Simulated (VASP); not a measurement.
Set up this calculation in VASP 6.6.1, as the native input.

| Quantity | Value |
| --- | --- |
| Task | single point |
| Functional | PBE |
| Potentials or basis | VASP PAW PBE potentials, release 64 (Cu, Ca_sv, S, O) |
| Cutoff | 520 eV |
| k mesh | 7 × 7 × 4 |
| Occupations | fermi-dirac, width 0.05 eV |
| Spin | no spin polarisation |
| Further INCAR settings | ALGO = Normal; EDIFF = 1e-07; NBANDS = 36 |

The structure of Ca2CuS2O2 lies in POSCAR:

```
Ca2CuS2O2
1.0
    3.8624990000      0.0000000000      0.0000000000
    0.0000000000      3.8624990000      0.0000000000
    0.0000000000      0.0000000000      7.7454740000
Cu Ca S O
1 2 2 2
Direct
   -0.0080150000     -0.0108010000      0.5055410000
    0.4992990000      0.4983390000      0.2845860000
    0.4962160000      0.5038300000      0.7104220000
   -0.0093550000      0.0163560000      0.1387130000
   -0.0071370000     -0.0128320000      0.8633500000
    0.4969290000     -0.0110930000      0.5009070000
    0.0023260000      0.4927050000      0.4956780000
```

The cell comes from a database or a generator and needn't be the stable form of this composition.

The cell isn't the ideal one: atoms moved at random, drawn with an rms of 0.05 Å.

The input as run:

INCAR

```
PREC = Accurate
ENCUT = 520
EDIFF = 1E-7
ISMEAR = -1
SIGMA = 0.05
LREAL = False
LASPH = True
NELM = 100
ALGO = Normal
ISIF = 2
LWAVE = False
LCHARG = False
GGA = PE
NBANDS = 36
```

KPOINTS

```
Automatic mesh
0
Gamma
  7 7 4
```

Potentials or basis: VASP PAW PBE potentials, release 64 (Cu, Ca_sv, S, O).

Launch:

```bash
$ cat potpaw_PBE.64/Cu/POTCAR potpaw_PBE.64/Ca_sv/POTCAR potpaw_PBE.64/S/POTCAR potpaw_PBE.64/O/POTCAR > POTCAR
$ mpirun -np 1 vasp_std > vasp.out
```

It gave:

```yaml
Pressure: 0.1 GPa
Largest_force: 0.558 eV/Å
Band_gap_on_the_k_mesh: none (metal or under the smearing width)
```

Caveat: an odd number of electrons without spin polarisation forces a metal; a magnetic or distorted state may lie lower; the run has no spin polarisation; semilocal functionals often make such compounds metallic where correlation or magnetic order opens a gap, which also shifts bond lengths.

Run time: 12 min on 1 thread of Intel(R) Xeon(R) Platinum 8259CL CPU @ 2.50GHz (Skylake/Cascade Lake), on a shared host, peak memory 0.51 GiB.
